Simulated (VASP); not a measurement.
# PtRh3 (P1) in VASP: single point with PBEsol

Aim: the single point of PtRh3 with PBEsol.

All numbers are computed with VASP 6.6.1; they aren't measurements. Logs are shortened: lines on timing, memory, paths and dates and some standing lists are left out, and cuts for length are marked.

### 1 The cell of the first run

The typed cell holds 4 atoms: a = 4.706 Å, b = 4.706 Å, c = 4.706 Å, α = 131.87°, β = 131.87°, γ = 70.44°.

### 2 Single point, PBEsol (atoms moved at random)

INCAR

```
SYSTEM = PtRh3
PREC = Accurate
ENCUT = 520
EDIFF = 1E-6
ISMEAR = -1
SIGMA = 0.05
LREAL = .FALSE.
LASPH = .TRUE.
NELM = 80
ALGO = Fast
ISIF = 2
LWAVE = .FALSE.
LCHARG = .FALSE.
GGA = PS
NBANDS = 36
```

KPOINTS

```
Automatic mesh
0
G
  10 10 10
  0 0 0
```

POSCAR

```
PtRh3
1.0
   -1.9191582000      1.9191582000      3.8446431900
    1.9191582000     -1.9191582000      3.8446431900
    1.9191582000      1.9191582000     -3.8446431900
Pt Rh
1 3
Direct
    0.0076330000     -0.0046560000      0.0022940000
    0.4912220000      0.4987960000     -0.0059390000
    0.2490700000      0.7475600000      0.4843890000
    0.7455670000      0.2526830000      0.5011570000
```

Potentials or basis: VASP PAW PBE potentials, release 64 (Pt, Rh_pv).

Run with:

```console
> cat potpaw_PBE.64/Pt/POTCAR potpaw_PBE.64/Rh_pv/POTCAR > POTCAR
> mpirun -np 1 vasp_std > vasp.out
```

OUTCAR:

```text
SYSTEM = PtRh3
   PREC = Accurate
   ENCUT = 520
   EDIFF = 1E-6
   ISMEAR = -1
   LREAL = .FALSE.
   LASPH = .TRUE.
   NELM = 80
   ISIF = 2
   GGA = PS

 ion  position               nearest neighbor table
   1  0.008  0.995  0.002-   3 2.65   2 2.66   4 2.68   2 2.69   4 2.70   3 2.72   4 2.73   2 2.74
                             3 2.74   4 2.75   3 2.76   2 2.77
   2  0.491  0.499  0.994-   3 2.65   1 2.66   1 2.69   3 2.70   4 2.70   4 2.71   4 2.72   4 2.73
                             1 2.74   3 2.76   3 2.76   1 2.77
   3  0.249  0.748  0.484-   1 2.65   2 2.65   4 2.67   4 2.69   2 2.70   1 2.72   4 2.74   1 2.74
                             1 2.76   4 2.76   2 2.76   2 2.76
   4  0.746  0.253  0.501-   3 2.67   1 2.68   3 2.69   1 2.70   2 2.70   2 2.71   2 2.72   2 2.73
                             1 2.73   3 2.74   1 2.75   3 2.76

  LATTYP: Found a body centered tetragonal cell.
 ALAT       =     3.8383164000
 C/A-ratio  =     2.0032966485

  Lattice vectors:

 A1 = (  -1.9191582000,   1.9191582000,   3.8446431900)
 A2 = (   1.9191582000,  -1.9191582000,   3.8446431900)
 A3 = (   1.9191582000,   1.9191582000,  -3.8446431900)

Analysis of symmetry for initial positions (statically):
=====================================================================
 Subroutine PRICEL returns:
 Original cell was already a primitive cell.

 Routine SETGRP: Setting up the symmetry group for a
 body centered tetragonal supercell.

 Subroutine GETGRP returns: Found  1 space group operations
 (whereof  1 operations were pure point group operations)
 out of a pool of 16 trial point group operations.

The static configuration has the point symmetry C_1 .

Analysis of symmetry for dynamics (positions and initial velocities):
=====================================================================
 Subroutine PRICEL returns:
 Original cell was already a primitive cell.

 Routine SETGRP: Setting up the symmetry group for a
 body centered tetragonal supercell.

 Subroutine GETGRP returns: Found  1 space group operations
 (whereof  1 operations were pure point group operations)
 out of a pool of 16 trial point group operations.

The dynamic configuration has the point symmetry C_1 .

 Subroutine INISYM returns: Found  1 space group operations
 (whereof  1 operations are pure point group operations),
 and found     1 'primitive' translations

----------------------------------------------------------------------------------------

                                     Primitive cell

  volume of cell :      56.6419

  direct lattice vectors                    reciprocal lattice vectors
    -1.919158200  1.919158200  3.844643190     0.000000000  0.260530893  0.130051080
     1.919158200 -1.919158200  3.844643190     0.260530893  0.000000000  0.130051080
     1.919158200  1.919158200 -3.844643190     0.260530893  0.260530893  0.000000000

  length of vectors
     4.706125546  4.706125546  4.706125546     0.291186589  0.291186589  0.368446323

  position of ions in fractional coordinates (direct lattice)
     0.007633000  0.995344000  0.002294000
     0.491222000  0.498796000  0.994061000
     0.249070000  0.747560000  0.484389000
     0.745567000  0.252683000  0.501157000

  ion indices of the primitive-cell ions
   primitive index   ion index
                 1           1
                 2           2
                 3           3
                 4           4

----------------------------------------------------------------------------------------

 KPOINTS: Automatic mesh

Automatic generation of k-mesh.
 Grid dimensions read from file:
 generate k-points for:   10   10   10

 Generating k-lattice:

  Cartesian coordinates                     Fractional coordinates (reciprocal lattice)
     0.000000000  0.026053089  0.013005108     0.100000000 -0.000000000  0.000000000
     0.026053089  0.000000000  0.013005108    -0.000000000  0.100000000  0.000000000
     0.026053089  0.026053089  0.000000000     0.000000000  0.000000000  0.100000000

  Length of vectors
     0.029118659  0.029118659  0.036844632

  Shift w.r.t. Gamma in fractional coordinates (k-lattice)
     0.000000000  0.000000000  0.000000000

 Subroutine IBZKPT returns following result:
 ===========================================

 Found    504 irreducible k-points:

 Following reciprocal coordinates:
            Coordinates               Weight
  0.000000  0.000000  0.000000      1.000000
  0.100000  0.000000 -0.000000      2.000000
  0.000000  0.100000 -0.000000      2.000000
  0.000000  0.100000 -0.100000      2.000000
  0.100000  0.000000 -0.100000      2.000000
  0.200000  0.000000 -0.000000      2.000000
[... 16 lines left out ...]
  0.000000  0.200000 -0.100000      2.000000
  0.100000  0.100000 -0.200000      2.000000
 [... further k-points ...]
   k-points           NKPTS =    504   k-points in BZ     NKDIM =    504   number of bands    NBANDS=     36
   number of dos      NEDOS =    301   number of ions     NIONS =      4
   total plane-waves  NPLWV =  46656
   dimension x,y,z NGX =    36 NGY =   36 NGZ =   36
   dimension x,y,z NGXF=    72 NGYF=   72 NGZF=   72
   ions per type =               1   3
   NGX,Y,Z   is equivalent  to a cutoff of  12.72, 12.72, 12.72 a.u.
   NGXF,Y,Z  is equivalent  to a cutoff of  25.43, 25.43, 25.43 a.u.
 SYSTEM =  PtRh3
   PREC   = accura    normal or accurate (medium, high low for compatibility)
   ISTART =      0    job   : 0-new  1-cont  2-samecut
   ICHARG =      2    charge: 1-file 2-atom 10-const
   ISPIN  =      1    spin polarized calculation?
   LNONCOLLINEAR =      F non collinear calculations
   LSORBIT =      F    spin-orbit coupling
   LASPH  =      T    aspherical Exc in radial PAW
   ENCUT  =  520.0 eV  38.22 Ry    6.18 a.u.   8.75  8.75  8.75*2*pi/ulx,y,z
   NELM   =     80;   NELMIN=  2; NELMDL= -5     # of ELM steps
   EDIFF  = 0.1E-05   stopping-criterion for ELM
   LREAL  =      F    real-space projection
   EDIFFG = 0.1E-04   stopping-criterion for IOM
   NSW    =      0    number of steps for IOM
   IBRION =     -1    ionic relax: 0-MD 1-quasi-New 2-CG
   NFREE  =      0    steps in history (QN), initial steepest desc. (CG)
   ISIF   =      2    stress and relaxation
   ISYM   =      2    0-nonsym 1-usesym 2-fastsym
   POTIM  = 0.5000    time-step for ionic-motion
   TEBEG  =    0.0;   TEEND  =   0.0 temperature during run
   PSTRESS=    0.0 pullay stress
   NELECT =      55.0000    total number of electrons
   NUPDOWN=      -1.0000    fix difference up-down
   EMIN   =  10.00;   EMAX   =-10.00  energy-range for DOS
   EFERMI =   0.00;   METHOD = LEGACY
   ISMEAR =    -1;   SIGMA  =   0.05  broadening in eV -4-tet -1-fermi 0-gaus
   EFERMI_NEDOS =   21; number of points for ismear=-14 and -15
   IALGO  =     68    algorithm
   IMIX   =      4    mixing-type and parameters
     AMIX     =   0.40;   BMIX     =  1.00
     AMIX_MAG =   1.60;   BMIX_MAG =  1.00
  volume/ion in A,a.u.               =      14.16        95.56
  Fermi-wavevector in a.u.,A,eV,Ry     =   1.621125  3.063482 35.756745  2.628047
  Thomas-Fermi vector in A             =   2.714952
   LORBIT       =      0    0 simple, 1 ext, 2 COOP (PROOUT), +10 PAW based schemes
   GGA     = PS    functional components
   LHFCALC =     F    Hartree Fock is set to
   AEXX    =    0.0000 exact exchange contribution
   IVDW    =     0    specifies the selected vdW correction
   LEPSILON=     F    determine dielectric tensor
   LRPA    =     F    only Hartree local field effects (RPA)
 non-spin polarized calculation
 RMM-DIIS sequential band-by-band and
  energy-cutoff  :      520.00
  volume of cell :       56.64
 maximum number of plane-waves:      1542
   NGX = 17   NGY = 17   NGZ = 17

 number of electron      55.0000001 magnetization

 Free energy of the ion-electron system (eV)
  ---------------------------------------------------
  ext. energy  EPLUGINS =         0.00000000
  ---------------------------------------------------
  free energy    TOTEN  =       -31.41893290 eV

  energy without entropy =      -31.37068821  energy(sigma->0) =      -31.39481056

 E-fermi :  11.5270     XC(G=0): -14.0236

 val. band max:       11.5255691240   @ k =   0.1000   0.1000  -0.2000
 cond. band min:      11.5276937627   @ k =   0.3000   0.4000   0.3000
 fundamental gap:      0.0021246387
 Fermi energy:        11.5270088089

 k-point     1 :       0.0000    0.0000    0.0000
  band No.  band energies     occupation
      1     -35.3171      2.00000
      2     -35.1975      2.00000
      3     -35.1945      2.00000
      4     -35.1581      2.00000
      5     -35.1213      2.00000
      6     -35.0143      2.00000
[... 28 lines left out ...]
     35      20.9804      0.00000
     36      20.9980      0.00000

 k-point     2 :       0.1000    0.0000   -0.0000
  band No.  band energies     occupation
      1     -35.3148      2.00000
      2     -35.2017      2.00000
      3     -35.1902      2.00000
      4     -35.1466      2.00000
      5     -35.1254      2.00000
      6     -35.0053      2.00000
[... 28 lines left out ...]
     35      21.4277      0.00000
     36      21.6359      0.00000

 k-point     3 :       0.0000    0.1000   -0.0000
  band No.  band energies     occupation
      1     -35.3173      2.00000
      2     -35.2040      2.00000
      3     -35.1928      2.00000
      4     -35.1451      2.00000
      5     -35.1184      2.00000
      6     -35.0055      2.00000
[... 28 lines left out ...]
     35      21.4759      0.00000
     36      21.6467      0.00000

 k-point     4 :       0.0000    0.1000   -0.1000
  band No.  band energies     occupation
      1     -35.3151      2.00000
      2     -35.2013      2.00000
      3     -35.1903      2.00000
      4     -35.1482      2.00000
      5     -35.1237      2.00000
      6     -35.0057      2.00000
[... 28 lines left out ...]
     35      21.4398      0.00000
     36      21.6367      0.00000

 k-point     5 :       0.1000    0.0000   -0.1000
  band No.  band energies     occupation
      1     -35.3167      2.00000
      2     -35.2010      2.00000
      3     -35.1908      2.00000
      4     -35.1539      2.00000
      5     -35.1156      2.00000
      6     -35.0045      2.00000
[... 655 lines left out ...]
 k-point    22 :       0.1000    0.1000   -0.0000
  band No.  band energies     occupation
      1     -35.3114      2.00000
      2     -35.2231      2.00000
      3     -35.1931      2.00000
      4     -35.1233      2.00000
      5     -35.1093      2.00000
      6     -34.9982      2.00000
[... 28 lines left out ...]
     35      20.7240      0.00000
     36      22.6338      0.00000

 k-point    23 :       0.0000    0.2000   -0.1000
  band No.  band energies     occupation
      1     -35.3134      2.00000
      2     -35.2200      2.00000
      3     -35.1944      2.00000
      4     -35.1235      2.00000
      5     -35.1085      2.00000
      6     -34.9982      2.00000
[... 28 lines left out ...]
     35      20.7312      0.00000
     36      22.6289      0.00000

 k-point    24 :       0.1000    0.1000   -0.2000
  band No.  band energies     occupation
      1     -35.3115      2.00000
      2     -35.2150      2.00000
      3     -35.1965      2.00000
      4     -35.1332      2.00000
      5     -35.1044      2.00000
      6     -34.9970      2.00000
[... 28 lines left out ...]
     35      20.7254      0.00000
     36      22.6130      0.00000

 [... further k-points ...]

------------------------ aborting loop because EDIFF is reached ----------------------------------------

  FORCE on cell =-STRESS in cart. coord.  units (eV):
  Direction    XX          YY          ZZ          XY          YZ          ZX
  --------------------------------------------------------------------------------------
  -------------------------------------------------------------------------------------
  Total       -1.8908774     -1.8267159     -1.8925639     -0.0220122     -0.0666439      0.0022350
  in kB      -53.4855372    -51.6706589    -53.5332438     -0.6226384     -1.8850959      0.0632182
  external PRESSURE =     -52.8964799 kB  Pullay stress =       0.0000000 kB

 VOLUME and BASIS-vectors are now :
 -----------------------------------------------------------------------------
  energy-cutoff  :      520.00
  volume of cell :       56.64
      direct lattice vectors                 reciprocal lattice vectors
    -1.919158200  1.919158200  3.844643190     0.000000000  0.260530893  0.130051080
     1.919158200 -1.919158200  3.844643190     0.260530893  0.000000000  0.130051080
     1.919158200  1.919158200 -3.844643190     0.260530893  0.260530893  0.000000000

 POSITION                                       TOTAL-FORCE (eV/Angst)
 -----------------------------------------------------------------------------------
      1.89998     -1.89117      3.84727         0.189289     -0.662500      0.207077
      1.92230      1.89322     -0.01554        -0.208896      0.322322      0.300072
      1.88630     -0.02706      1.96938         0.345239      0.285473     -0.559941
      0.01588      1.90772      1.91115        -0.325633      0.054704      0.052793
 -----------------------------------------------------------------------------------
    total drift:                               -0.000001      0.000053     -0.000111

  FREE ENERGIE OF THE ION-ELECTRON SYSTEM (eV)
  ---------------------------------------------------
  free  energy   TOTEN  =       -31.4189329025 eV

  energy  without entropy=      -31.3706882103  energy(sigma->0) =      -31.39481056
```

It took 21 min on 1 thread of AMD EPYC 7R43 (Zen 3), shared host; peak memory 0.83 GiB.

What came out:

* Free energy: -31.4189 eV
* Pressure: -5.3 GPa
* Largest force: 0.719 eV/Å
* Band gap on the k mesh: zero (an odd number of electrons rules out a gap without spin polarisation)

Forces on the atoms (eV/Å):
```
Pt   0.189 -0.662  0.207
Rh  -0.209  0.322  0.300
Rh   0.345  0.285 -0.560
Rh  -0.326  0.055  0.053
```

Stress tensor (GPa, compression positive):
```
-5.35 -0.06  0.01
-0.06 -5.17 -0.19
 0.01 -0.19 -5.35
```

Caveat: the cell differs from its parent crystal (atoms moved at random); the cell stands under tension; the PAW data sets were made with another functional, which shifts forces and pressure a little; spin-orbit coupling is left out, which moves the levels of the heavy elements.
